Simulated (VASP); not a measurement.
# Li5B in VASP: relaxation of the atoms with PBEsol

Aim: the relaxation of the atoms of Li5B with PBEsol.

Everything below comes from runs of VASP 6.6.1. Logs are shortened: lines on timing, memory, paths and dates and some standing lists are left out, and cuts for length are marked.

## 1. The cell of the first run

The cell holds a slab with vacuum, 6 atoms: a = 3.057 Å, b = 3.057 Å, c = 28.997 Å, α = 90.00°, β = 90.00°, γ = 120.00°.

## 2. Relaxation of the atoms, PBEsol

INCAR reads:

```
PREC = Accurate ; ENCUT = 520
EDIFF = 1E-6 ; ISMEAR = 0
SIGMA = 0.1 ; LREAL = False
LASPH = True ; NELM = 80
ALGO = Normal ; ISIF = 2
LWAVE = False ; LCHARG = False
LDIPOL = True ; IDIPOL = 3
DIPOL = 0.5 0.5 0.497 ; GGA = PS
IBRION = 2 ; NSW = 90
EDIFFG = -0.03
```

KPOINTS reads:

```
Automatic mesh
0
Gamma
  12 12 1
```

POSCAR reads:

```
Li5B
1.0
    3.0569172090      0.0000000000      0.0000000000
   -1.5284586045      2.6473679603      0.0000000000
    0.0000000000      0.0000000000     28.9965768416
Li B
5 1
Selective dynamics
Direct
    0.6666666667      0.3333333333      0.2931380502  F F F
    0.0000000000      0.0000000000      0.3793479034  F F F
    0.6666666667      0.3333333333      0.4638793912  T T T
    0.3333333333      0.6666666667      0.5481848023  T T T
    0.6666666667      0.3333333333      0.6294006726  T T T
    0.0000000000      0.0000000000      0.6700951314  T T T
```

Potentials or basis: VASP PAW PBE potentials, release 64 (Li_sv, B).

Started as:

```
> cat potpaw_PBE.64/Li_sv/POTCAR potpaw_PBE.64/B/POTCAR > POTCAR
> mpirun -np 1 vasp_std > vasp.out
```

OUTCAR:

```text
PREC = Accurate
   ENCUT = 520
   EDIFF = 1E-6
   ISMEAR = 0
   LREAL = False
   LASPH = True
   NELM = 80
   ISIF = 2
   GGA = PS
   IBRION = 2
   NSW = 90
   EDIFFG = -0.03

 ion  position               nearest neighbor table
   1  0.667  0.333  0.293-
   2  0.000  0.000  0.379-
   3  0.667  0.333  0.464-
   4  0.333  0.667  0.548-
   5  0.667  0.333  0.629-   6 2.12   6 2.12   6 2.12
   6  0.000  0.000  0.670-   5 2.12   5 2.12   5 2.12

  LATTYP: Found a hexagonal cell.
 ALAT       =     3.0569172090
 C/A-ratio  =     9.4855617143

  Lattice vectors:

 A1 = (   3.0569172090,   0.0000000000,   0.0000000000)
 A2 = (  -1.5284586045,   2.6473679603,   0.0000000000)
 A3 = (   0.0000000000,   0.0000000000,  28.9965768416)

Analysis of symmetry for initial positions (statically):
=====================================================================
 Subroutine PRICEL returns:
 Original cell was already a primitive cell.

 Routine SETGRP: Setting up the symmetry group for a
 hexagonal supercell.

 Subroutine GETGRP returns: Found  6 space group operations
 (whereof  6 operations were pure point group operations)
 out of a pool of 24 trial point group operations.

The static configuration has the point symmetry C_3v.

Analysis of symmetry for dynamics (positions and initial velocities):
=====================================================================
 Subroutine PRICEL returns:
 Original cell was already a primitive cell.

 Routine SETGRP: Setting up the symmetry group for a
 hexagonal supercell.

 Subroutine GETGRP returns: Found  6 space group operations
 (whereof  6 operations were pure point group operations)
 out of a pool of 24 trial point group operations.

The dynamic configuration has the point symmetry C_3v.

Analysis of constrained symmetry for selective dynamics:
=====================================================================
 Subroutine PRICEL returns:
 Original cell was already a primitive cell.

 Routine SETGRP: Setting up the symmetry group for a
 hexagonal supercell.

 Subroutine GETGRP returns: Found  6 space group operations
 (whereof  6 operations were pure point group operations)
 out of a pool of 24 trial point group operations.

The constrained configuration has the point symmetry C_3v.

 Subroutine INISYM returns: Found  6 space group operations
 (whereof  6 operations are pure point group operations),
 and found     1 'primitive' translations

----------------------------------------------------------------------------------------

                                     Primitive cell

  volume of cell :     234.6631

  direct lattice vectors                    reciprocal lattice vectors
     3.056917209  0.000000000  0.000000000     0.327126949  0.188866832  0.000000000
    -1.528458604  2.647367960  0.000000000     0.000000000  0.377733664  0.000000000
     0.000000000  0.000000000 28.996576842     0.000000000  0.000000000  0.034486829

  length of vectors
     3.056917209  3.056917209 28.996576842     0.377733664  0.377733664  0.034486829

  position of ions in fractional coordinates (direct lattice)
     0.666666667  0.333333333  0.293138050
     0.000000000  0.000000000  0.379347903
     0.666666667  0.333333333  0.463879391
     0.333333333  0.666666667  0.548184802
     0.666666667  0.333333333  0.629400673
     0.000000000  0.000000000  0.670095131

  ion indices of the primitive-cell ions
   primitive index   ion index
                 1           1
                 2           2
                 3           3
                 4           4
                 5           5
                 6           6

[... 53 lines left out ...]
   NGX,Y,Z   is equivalent  to a cutoff of  13.05, 13.05, 12.38 a.u.
   NGXF,Y,Z  is equivalent  to a cutoff of  26.10, 26.10, 24.77 a.u.
 SYSTEM =  unknown system
   PREC   = accura    normal or accurate (medium, high low for compatibility)
   ISTART =      0    job   : 0-new  1-cont  2-samecut
   ICHARG =      2    charge: 1-file 2-atom 10-const
   ISPIN  =      1    spin polarized calculation?
   LNONCOLLINEAR =      F non collinear calculations
   LSORBIT =      F    spin-orbit coupling
   LASPH  =      T    aspherical Exc in radial PAW
   ENCUT  =  520.0 eV  38.22 Ry    6.18 a.u.   5.68  5.68 53.91*2*pi/ulx,y,z
   NELM   =     80;   NELMIN=  2; NELMDL= -5     # of ELM steps
   EDIFF  = 0.1E-05   stopping-criterion for ELM
   LREAL  =      F    real-space projection
   EDIFFG = -.3E-01   stopping-criterion for IOM
   NSW    =     90    number of steps for IOM
   IBRION =      2    ionic relax: 0-MD 1-quasi-New 2-CG
   NFREE  =      1    steps in history (QN), initial steepest desc. (CG)
   ISIF   =      2    stress and relaxation
   ISYM   =      2    0-nonsym 1-usesym 2-fastsym
   POTIM  = 0.5000    time-step for ionic-motion
   TEBEG  =    0.0;   TEEND  =   0.0 temperature during run
   PSTRESS=    0.0 pullay stress
   NELECT =      18.0000    total number of electrons
   NUPDOWN=      -1.0000    fix difference up-down
   EMIN   =  10.00;   EMAX   =-10.00  energy-range for DOS
   EFERMI =   0.00;   METHOD = LEGACY
   ISMEAR =     0;   SIGMA  =   0.10  broadening in eV -4-tet -1-fermi 0-gaus
   EFERMI_NEDOS =   21; number of points for ismear=-14 and -15
   IALGO  =     38    algorithm
   IMIX   =      4    mixing-type and parameters
     AMIX     =   0.40;   BMIX     =  1.00
     AMIX_MAG =   1.60;   BMIX_MAG =  1.00
  volume/ion in A,a.u.               =      39.11       263.93
  Fermi-wavevector in a.u.,A,eV,Ry     =   0.695586  1.314467  6.583039  0.483840
  Thomas-Fermi vector in A             =   1.778399
   LORBIT       =      0    0 simple, 1 ext, 2 COOP (PROOUT), +10 PAW based schemes
   GGA     = PS    functional components
   LHFCALC =     F    Hartree Fock is set to
   AEXX    =    0.0000 exact exchange contribution
   IVDW    =     0    specifies the selected vdW correction
   LEPSILON=     F    determine dielectric tensor
   LRPA    =     F    only Hartree local field effects (RPA)
 conjugate gradient relaxation of ions
 non-spin polarized calculation
 Gauss-broadening in eV      SIGMA  =   0.10
  energy-cutoff  :      520.00
  volume of cell :      234.66
 maximum number of plane-waves:      6352
 NGX is ok and might be reduce to    24
   NGX = 11   NGY = 11   NGZ =107

--------------------------------------- Ionic step        1  -------------------------------------------

 number of electron      17.9999972 magnetization

 Free energy of the ion-electron system (eV)
  ---------------------------------------------------
  ext. energy  EPLUGINS =         0.00000000
  ---------------------------------------------------
  free energy    TOTEN  =       -12.64044381 eV

  energy without entropy =      -12.61354493  energy(sigma->0) =      -12.62699437

------------------------ aborting loop because EDIFF is reached ----------------------------------------

  FORCE on cell =-STRESS in cart. coord.  units (eV):
  Direction    XX          YY          ZZ          XY          YZ          ZX
  --------------------------------------------------------------------------------------
  -------------------------------------------------------------------------------------
  Total       -1.2050488     -1.2050488      0.3896408      0.0000000      0.0000000     -0.0000000
  in kB       -8.2275491     -8.2275491      2.6602983      0.0000000      0.0000000     -0.0000000
  external PRESSURE =      -4.5982667 kB  Pullay stress =       0.0000000 kB
[... 61 lines left out ...]
  FREE ENERGIE OF THE ION-ELECTRON SYSTEM (eV)
  ---------------------------------------------------
  free  energy   TOTEN  =       -12.6611489108 eV

  energy  without entropy=      -12.6346721902  energy(sigma->0) =      -12.64791055

 dipolmoment           0.000000      0.000000     -0.003613 electrons x Angstroem

--------------------------------------- Ionic step        3  -------------------------------------------

 number of electron      17.9999983 magnetization

------------------------ aborting loop because EDIFF is reached ----------------------------------------
[... 29 lines left out ...]
  FREE ENERGIE OF THE ION-ELECTRON SYSTEM (eV)
  ---------------------------------------------------
  free  energy   TOTEN  =       -12.6845623637 eV

  energy  without entropy=      -12.6604047428  energy(sigma->0) =      -12.67248355

[... ionic steps 4 to 7 ...]

--------------------------------------- Ionic step        8  -------------------------------------------

 number of electron      17.9999975 magnetization

------------------------ aborting loop because EDIFF is reached ----------------------------------------
[... 75 lines left out ...]
--------------------------------------- Ionic step       10  -------------------------------------------

 number of electron      17.9999973 magnetization

 dipolmoment           0.000000      0.000000      0.077342 electrons x Angstroem

 Free energy of the ion-electron system (eV)
  ---------------------------------------------------
  ext. energy  EPLUGINS =         0.00000000
  ---------------------------------------------------
  free energy    TOTEN  =       -12.69369452 eV

  energy without entropy =      -12.67030477  energy(sigma->0) =      -12.68199965

 E-fermi :  -1.8291     XC(G=0):  -4.0108

 val. band max:       -1.8404764065   @ k =   0.5000  -0.0000   0.0000
 cond. band min:      -1.8224305896   @ k =   0.3333   0.1667   0.0000
 fundamental gap:      0.0180458169
 Fermi energy:        -1.8290739200

 k-point     1 :       0.0000    0.0000    0.0000
  band No.  band energies     occupation
      1     -48.1851      2.00000
      2     -47.7546      2.00000
      3     -47.6988      2.00000
      4     -47.6266      2.00000
      5     -46.8860      2.00000
      6      -9.3186      2.00000
      7      -5.2566      2.00000
      8      -4.8031      2.00000
      9      -4.0472      2.00000
     10      -3.1069      2.00000
     11      -2.0777      1.99956
     12      -1.4654      0.00000
     13       1.2071      0.00000
[... 276 lines left out ...]
      2     -47.7396      2.00000
      3     -47.6838      2.00000
      4     -47.6129      2.00000
      5     -46.8693      2.00000
      6      -5.7126      2.00000
      7      -2.8559      2.00000
      8      -2.4003      2.00000
      9      -0.8388      0.00000
     10      -0.2827      0.00000
     11       0.0255      0.00000
     12       0.2831      0.00000
     13       0.3564      0.00000

------------------------ aborting loop because EDIFF is reached ----------------------------------------

 vacuum level on the upper side and lower side of the slab       (xc-potential included)         0.725        -0.953

  FORCE on cell =-STRESS in cart. coord.  units (eV):
  Direction    XX          YY          ZZ          XY          YZ          ZX
  --------------------------------------------------------------------------------------
  -------------------------------------------------------------------------------------
  Total       -1.9262271     -1.9262271     -0.0090767      0.0000000      0.0000000      0.0000000
  in kB      -13.1514417    -13.1514417     -0.0619716      0.0000000      0.0000000      0.0000000
  external PRESSURE =      -8.7882850 kB  Pullay stress =       0.0000000 kB
[... 21 lines left out ...]
  FREE ENERGIE OF THE ION-ELECTRON SYSTEM (eV)
  ---------------------------------------------------
  free  energy   TOTEN  =       -12.6936945232 eV

  energy  without entropy=      -12.6703047698  energy(sigma->0) =      -12.68199965

 reached required accuracy - stopping structural energy minimisation

 vacuum level on the upper side and lower side of the slab         3.181         1.451
```

Wall time 14 min (1 thread of Intel Xeon 8259CL, shared host); peak memory 0.37 GiB.

Results:

- Free energy: -12.6937 eV
- Energy gained by relaxing: 8.9 meV/atom
- Ionic steps: 10
- Band gap on the k mesh: zero (bands 9 and 10 overlap by 2.27 eV)

Step by step:
```csv
step,energy change (eV),largest force on free atoms (eV/Å),pressure (GPa)
1,0.0000,0.5098,-0.46
2,-0.0207,0.3762,-0.56
3,-0.0441,0.1224,-0.81
4,-0.0442,0.1188,-0.80
5,-0.0457,0.1027,-0.81
6,-0.0489,0.0535,-0.83
7,-0.0503,0.0832,-0.86
8,-0.0506,0.0628,-0.85
9,-0.0515,0.0499,-0.86
10,-0.0533,0.0223,-0.88
```

Final structure:
```
Li B
1.0
     3.05692    0.00000    0.00000
    -1.52846    2.64737    0.00000
     0.00000    0.00000   28.99658
Li B
5 1
Direct
  0.66667 0.33333 0.29314
  0.00000 0.00000 0.37935
  0.66667 0.33333 0.46307
  0.33333 0.66667 0.54494
  0.66667 0.33333 0.62791
  0.00000 0.00000 0.67611
```

Caveat: the cutoff is under 1.25 times the usual one of these potentials, so pressure, stress and relaxed cells hold a basis-set (Pulay) error; the PAW data sets were made with another functional, which shifts forces and pressure a little.
